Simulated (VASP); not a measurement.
# NaPt2 (Fd-3m) in VASP: relaxation of the atoms with r2SCAN

Aim: the relaxation of the atoms of NaPt2 with r2SCAN.

Program: VASP 6.6.1. These are calculated values, not measurements. Logs are shortened: lines on timing, memory, paths and dates and some standing lists are left out, and cuts for length are marked.

### Step 1. The cell of the first run

Symmetry: Fd-3m, No. 227, cubic system. The conventional cell has a = 7.353 Å, b = 7.353 Å, c = 7.353 Å, α = 90.00°, β = 90.00°, γ = 90.00°. Na (site symmetry -43m) has 12 Pt at 3.05 Å and 4 Na at 3.18 Å within 4.0 Å. Within 3.4 Å of Pt (site symmetry -3m) lie 6 Pt at 2.60 Å and 6 Na at 3.05 Å.

### Step 2. Relaxation of the atoms, r2SCAN

POSCAR reads:

```
NaPt2
1.0
    0.0000000000      3.6765227000      3.6765227000
    3.6765227000      0.0000000000      3.6765227000
    3.6765227000      3.6765227000      0.0000000000
Na Pt
2 4
Direct
    0.7500000000      0.7500000000      0.7500000000
    0.5000000000      0.5000000000      0.5000000000
    0.1250000000      0.1250000000      0.1250000000
    0.6250000000      0.1250000000      0.1250000000
    0.1250000000      0.1250000000      0.6250000000
    0.1250000000      0.6250000000      0.1250000000
```

INCAR.step1 reads:

```
ALGO = Normal ; EDIFF = 1E-4
ENCUT = 520 ; GGA = PE
ISMEAR = -1 ; KPAR = 4
LASPH = True ; LCHARG = False
LREAL = False ; LWAVE = True
NELM = 60 ; PREC = Accurate
SIGMA = 0.1
```

INCAR.step2 reads:

```
ALGO = Normal ; EDIFF = 1E-7
EDIFFG = -0.01 ; ENCUT = 520
IBRION = 2 ; ISIF = 2
ISMEAR = -1 ; ISTART = 1
KPAR = 4 ; LASPH = True
LCHARG = False ; LMIXTAU = True
LREAL = False ; LWAVE = False
METAGGA = R2SCAN ; NELM = 60
NSW = 50 ; PREC = Accurate
SIGMA = 0.1
```

KPOINTS reads:

```
k-points
0
Gamma
  8 8 8
```

Potentials or basis: VASP PAW PBE potentials, release 64 (Na_pv, Pt).

The run is started by

```
cat potpaw_PBE.64/Na_pv/POTCAR potpaw_PBE.64/Pt/POTCAR > POTCAR
cp INCAR.step1 INCAR
mpirun -np 4 vasp_std > vasp.out
cp INCAR.step2 INCAR
mpirun -np 4 vasp_std > vasp.out
```

OUTCAR:

```text
EDIFF = 1E-7
   EDIFFG = -0.01
   ENCUT = 520
   IBRION = 2
   ISIF = 2
   ISMEAR = -1
   ISTART = 1
   LASPH = True
   LREAL = False
   METAGGA = R2SCAN
   NELM = 60
   NSW = 50
   PREC = Accurate

 ion  position               nearest neighbor table
   1  0.750  0.750  0.750-   4 3.05   6 3.05   4 3.05   6 3.05   3 3.05   5 3.05   3 3.05   5 3.05
                             3 3.05   5 3.05   4 3.05   6 3.05
   2  0.500  0.500  0.500-   3 3.05   5 3.05   3 3.05   5 3.05   4 3.05   6 3.05   4 3.05   6 3.05
                             6 3.05   3 3.05   5 3.05   4 3.05
   3  0.125  0.125  0.125-   4 2.60   5 2.60   6 2.60   5 2.60   6 2.60   4 2.60   2 3.05   1 3.05
                             2 3.05   1 3.05   2 3.05   1 3.05
   4  0.625  0.125  0.125-   3 2.60   5 2.60   6 2.60   3 2.60   5 2.60   6 2.60   2 3.05   1 3.05
                             2 3.05   1 3.05   1 3.05   2 3.05
   5  0.125  0.125  0.625-   3 2.60   3 2.60   4 2.60   6 2.60   6 2.60   4 2.60   2 3.05   1 3.05
                             2 3.05   1 3.05   1 3.05   2 3.05
   6  0.125  0.625  0.125-   3 2.60   5 2.60   3 2.60   4 2.60   5 2.60   4 2.60   2 3.05   1 3.05
                             2 3.05   1 3.05   2 3.05   1 3.05

  LATTYP: Found a face centered cubic cell.
 ALAT       =     7.3530454000

  Lattice vectors:

 A1 = (   0.0000000000,   3.6765227000,   3.6765227000)
 A2 = (   3.6765227000,   0.0000000000,   3.6765227000)
 A3 = (   3.6765227000,   3.6765227000,   0.0000000000)

Analysis of symmetry for initial positions (statically):
=====================================================================
 Subroutine PRICEL returns:
 Original cell was already a primitive cell.

 Routine SETGRP: Setting up the symmetry group for a
 face centered cubic supercell.

 Subroutine GETGRP returns: Found 48 space group operations
 (whereof 24 operations were pure point group operations)
 out of a pool of 48 trial point group operations.

The static configuration has the point symmetry T_d .
 The point group associated with its full space group is O_h .

Analysis of symmetry for dynamics (positions and initial velocities):
=====================================================================
 Subroutine PRICEL returns:
 Original cell was already a primitive cell.

 Routine SETGRP: Setting up the symmetry group for a
 face centered cubic supercell.

 Subroutine GETGRP returns: Found 48 space group operations
 (whereof 24 operations were pure point group operations)
 out of a pool of 48 trial point group operations.

The dynamic configuration has the point symmetry T_d .
 The point group associated with its full space group is O_h .

 Subroutine INISYM returns: Found 48 space group operations
 (whereof 24 operations are pure point group operations),
 and found     1 'primitive' translations

----------------------------------------------------------------------------------------

                                     Primitive cell

  volume of cell :      99.3898

  direct lattice vectors                    reciprocal lattice vectors
     0.000000000  3.676522700  3.676522700    -0.135998072  0.135998072  0.135998072
     3.676522700  0.000000000  3.676522700     0.135998072 -0.135998072  0.135998072
     3.676522700  3.676522700  0.000000000     0.135998072  0.135998072 -0.135998072

  length of vectors
     5.199388265  5.199388265  5.199388265     0.235555571  0.235555571  0.235555571

  position of ions in fractional coordinates (direct lattice)
     0.750000000  0.750000000  0.750000000
     0.500000000  0.500000000  0.500000000
     0.125000000  0.125000000  0.125000000
     0.625000000  0.125000000  0.125000000
     0.125000000  0.125000000  0.625000000
     0.125000000  0.625000000  0.125000000

  ion indices of the primitive-cell ions
   primitive index   ion index
                 1           1
                 2           2
                 3           3
                 4           4
                 5           5
                 6           6

----------------------------------------------------------------------------------------

 KPOINTS: k-points

Automatic generation of k-mesh.
 Grid dimensions read from file:
 generate k-points for:    8    8    8

 Generating k-lattice:

  Cartesian coordinates                     Fractional coordinates (reciprocal lattice)
    -0.016999759  0.016999759  0.016999759     0.125000000  0.000000000  0.000000000
     0.016999759 -0.016999759  0.016999759     0.000000000  0.125000000  0.000000000
     0.016999759  0.016999759 -0.016999759     0.000000000  0.000000000  0.125000000

  Length of vectors
     0.029444446  0.029444446  0.029444446

  Shift w.r.t. Gamma in fractional coordinates (k-lattice)
     0.000000000  0.000000000  0.000000000

 Subroutine IBZKPT returns following result:
 ===========================================

 Found     29 irreducible k-points:

 Following reciprocal coordinates:
            Coordinates               Weight
  0.000000  0.000000  0.000000      1.000000
  0.125000  0.000000  0.000000      8.000000
  0.250000  0.000000  0.000000      8.000000
  0.375000  0.000000  0.000000      8.000000
  0.500000  0.000000  0.000000      4.000000
  0.125000  0.125000  0.000000      6.000000
[... 16 lines left out ...]
  0.500000  0.250000  0.125000     48.000000
 -0.375000  0.250000  0.125000     24.000000
 [... further k-points ...]
   k-points           NKPTS =     29   k-points in BZ     NKDIM =     29   number of bands    NBANDS=     32
   number of dos      NEDOS =    301   number of ions     NIONS =      6
   total plane-waves  NPLWV =  64000
   dimension x,y,z NGX =    40 NGY =   40 NGZ =   40
   dimension x,y,z NGXF=    80 NGYF=   80 NGZF=   80
   ions per type =               2   4
   NGX,Y,Z   is equivalent  to a cutoff of  12.79, 12.79, 12.79 a.u.
   NGXF,Y,Z  is equivalent  to a cutoff of  25.58, 25.58, 25.58 a.u.
 SYSTEM =  unknown system
   PREC   = accura    normal or accurate (medium, high low for compatibility)
   ISTART =      1    job   : 0-new  1-cont  2-samecut
   ICHARG =      0    charge: 1-file 2-atom 10-const
   ISPIN  =      1    spin polarized calculation?
   LNONCOLLINEAR =      F non collinear calculations
   LSORBIT =      F    spin-orbit coupling
   LASPH  =      T    aspherical Exc in radial PAW
   ENCUT  =  520.0 eV  38.22 Ry    6.18 a.u.   9.67  9.67  9.67*2*pi/ulx,y,z
   NELM   =     60;   NELMIN=  2; NELMDL=  0     # of ELM steps
   EDIFF  = 0.1E-06   stopping-criterion for ELM
   LREAL  =      F    real-space projection
   EDIFFG = -.1E-01   stopping-criterion for IOM
   NSW    =     50    number of steps for IOM
   IBRION =      2    ionic relax: 0-MD 1-quasi-New 2-CG
   NFREE  =      1    steps in history (QN), initial steepest desc. (CG)
   ISIF   =      2    stress and relaxation
   ISYM   =      2    0-nonsym 1-usesym 2-fastsym
   POTIM  = 0.5000    time-step for ionic-motion
   TEBEG  =    0.0;   TEEND  =   0.0 temperature during run
   PSTRESS=    0.0 pullay stress
   NELECT =      54.0000    total number of electrons
   NUPDOWN=      -1.0000    fix difference up-down
   EMIN   =  10.00;   EMAX   =-10.00  energy-range for DOS
   EFERMI =   0.00;   METHOD = LEGACY
   ISMEAR =    -1;   SIGMA  =   0.10  broadening in eV -4-tet -1-fermi 0-gaus
   EFERMI_NEDOS =   21; number of points for ismear=-14 and -15
   IALGO  =     38    algorithm
   IMIX   =      4    mixing-type and parameters
     AMIX     =   0.40;   BMIX     =  1.00
     AMIX_MAG =   1.60;   BMIX_MAG =  1.00
  volume/ion in A,a.u.               =      16.56       111.79
  Fermi-wavevector in a.u.,A,eV,Ry     =   1.335854  2.524397 24.279659  1.784505
  Thomas-Fermi vector in A             =   2.464525
   LORBIT       =      0    0 simple, 1 ext, 2 COOP (PROOUT), +10 PAW based schemes
   METAGGA = R2SCAN    functional components
   LHFCALC =     F    Hartree Fock is set to
   AEXX    =    0.0000 exact exchange contribution
   IVDW    =     0    specifies the selected vdW correction
   LEPSILON=     F    determine dielectric tensor
   LRPA    =     F    only Hartree local field effects (RPA)
 conjugate gradient relaxation of ions
 non-spin polarized calculation
  energy-cutoff  :      520.00
  volume of cell :       99.39
 maximum number of plane-waves:      2698
   NGX = 19   NGY = 19   NGZ = 19

 number of electron      54.0000011 magnetization

 Free energy of the ion-electron system (eV)
  ---------------------------------------------------
  ext. energy  EPLUGINS =         0.00000000
  ---------------------------------------------------
  free energy    TOTEN  =      -215.62100156 eV

  energy without entropy =     -215.54272127  energy(sigma->0) =     -215.58186141

 E-fermi :   6.7499     XC(G=0): -12.3532

 val. band max:        6.7261778070   @ k =   0.5000   0.3750   0.1250
 cond. band min:       6.8120471914   @ k =   0.3750   0.2500   0.0000
 fundamental gap:      0.0858693844
 Fermi energy:         6.7498909317

 k-point     1 :       0.0000    0.0000    0.0000
  band No.  band energies     occupation
      1     -17.2728      2.00000
      2     -17.2723      2.00000
      3     -17.2723      2.00000
      4     -17.2255      2.00000
      5     -17.2250      2.00000
      6     -17.2250      2.00000
[... 24 lines left out ...]
     31       9.0848      0.00000
     32      11.5582      0.00000

 k-point     2 :       0.1250    0.0000    0.0000
  band No.  band energies     occupation
      1     -17.2734      2.00000
      2     -17.2729      2.00000
      3     -17.2719      2.00000
      4     -17.2260      2.00000
      5     -17.2247      2.00000
      6     -17.2243      2.00000
[... 24 lines left out ...]
     31       9.7047      0.00000
     32      11.6345      0.00000
[... 733 lines left out ...]
     31      11.3020      0.00000
     32      12.5634      0.00000

 k-point    24 :      -0.3750    0.2500    0.1250
  band No.  band energies     occupation
      1     -17.2843      2.00000
      2     -17.2788      2.00000
      3     -17.2624      2.00000
      4     -17.2361      2.00000
      5     -17.2185      2.00000
      6     -17.2154      2.00000
[... 24 lines left out ...]
     31      11.2872      0.00000
     32      12.9345      0.00000

 [... further k-points ...]

------------------------ aborting loop because EDIFF is reached ----------------------------------------

  FORCE on cell =-STRESS in cart. coord.  units (eV):
  Direction    XX          YY          ZZ          XY          YZ          ZX
  --------------------------------------------------------------------------------------
  -------------------------------------------------------------------------------------
  Total        6.4711400      6.4711400      6.4711400     -0.0000000      0.0000000     -0.0000000
  in kB      104.3156886    104.3156886    104.3156886     -0.0000000      0.0000000     -0.0000000
  external PRESSURE =     104.3156886 kB  Pullay stress =       0.0000000 kB

 VOLUME and BASIS-vectors are now :
 -----------------------------------------------------------------------------
  energy-cutoff  :      520.00
  volume of cell :       99.39
      direct lattice vectors                 reciprocal lattice vectors
     0.000000000  3.676522700  3.676522700    -0.135998072  0.135998072  0.135998072
     3.676522700  0.000000000  3.676522700     0.135998072 -0.135998072  0.135998072
     3.676522700  3.676522700  0.000000000     0.135998072  0.135998072 -0.135998072

 POSITION                                       TOTAL-FORCE (eV/Angst)
 -----------------------------------------------------------------------------------
      5.51478      5.51478      5.51478        -0.000000      0.000000     -0.000000
      3.67652      3.67652      3.67652         0.000000     -0.000000     -0.000000
      0.91913      0.91913      0.91913        -0.000000      0.000000      0.000000
      0.91913      2.75739      2.75739        -0.000000      0.000000      0.000000
      2.75739      2.75739      0.91913        -0.000000      0.000000      0.000000
      2.75739      0.91913      2.75739        -0.000000      0.000000      0.000000
 -----------------------------------------------------------------------------------
    total drift:                                0.000000     -0.000000      0.000000

  FREE ENERGIE OF THE ION-ELECTRON SYSTEM (eV)
  ---------------------------------------------------
  free  energy   TOTEN  =      -215.6210015591 eV

  energy  without entropy=     -215.5427212673  energy(sigma->0) =     -215.58186141

 reached required accuracy - stopping structural energy minimisation
```

Wall time 3.1 min (4 MPI ranks of Intel Xeon Platinum 8259CL at 2.50GHz (Skylake/Cascade Lake), shared host); peak memory 0.3 GiB.

Results:

```yaml
Free_energy: -215.6210 eV
Pressure_after_relaxing: 10.4 GPa
Band_gap_on_the_k_mesh: zero (bands 27 and 28 overlap by 2.58 eV)
```

Final structure:
```
Na Pt
1.0
     0.00000    3.67652    3.67652
     3.67652    0.00000    3.67652
     3.67652    3.67652    0.00000
Na Pt
2 4
Direct
  0.75000 0.75000 0.75000
  0.50000 0.50000 0.50000
  0.12500 0.12500 0.12500
  0.62500 0.12500 0.12500
  0.12500 0.12500 0.62500
  0.12500 0.62500 0.12500
```

Caveat: the relaxation stopped at its first step, so nothing moved; the PAW data sets were made with another functional, which shifts forces and pressure a little; spin-orbit coupling is left out, which moves the levels of the heavy elements.

The gap in the log of VASP goes by the Fermi energy; the results here count the filled bands.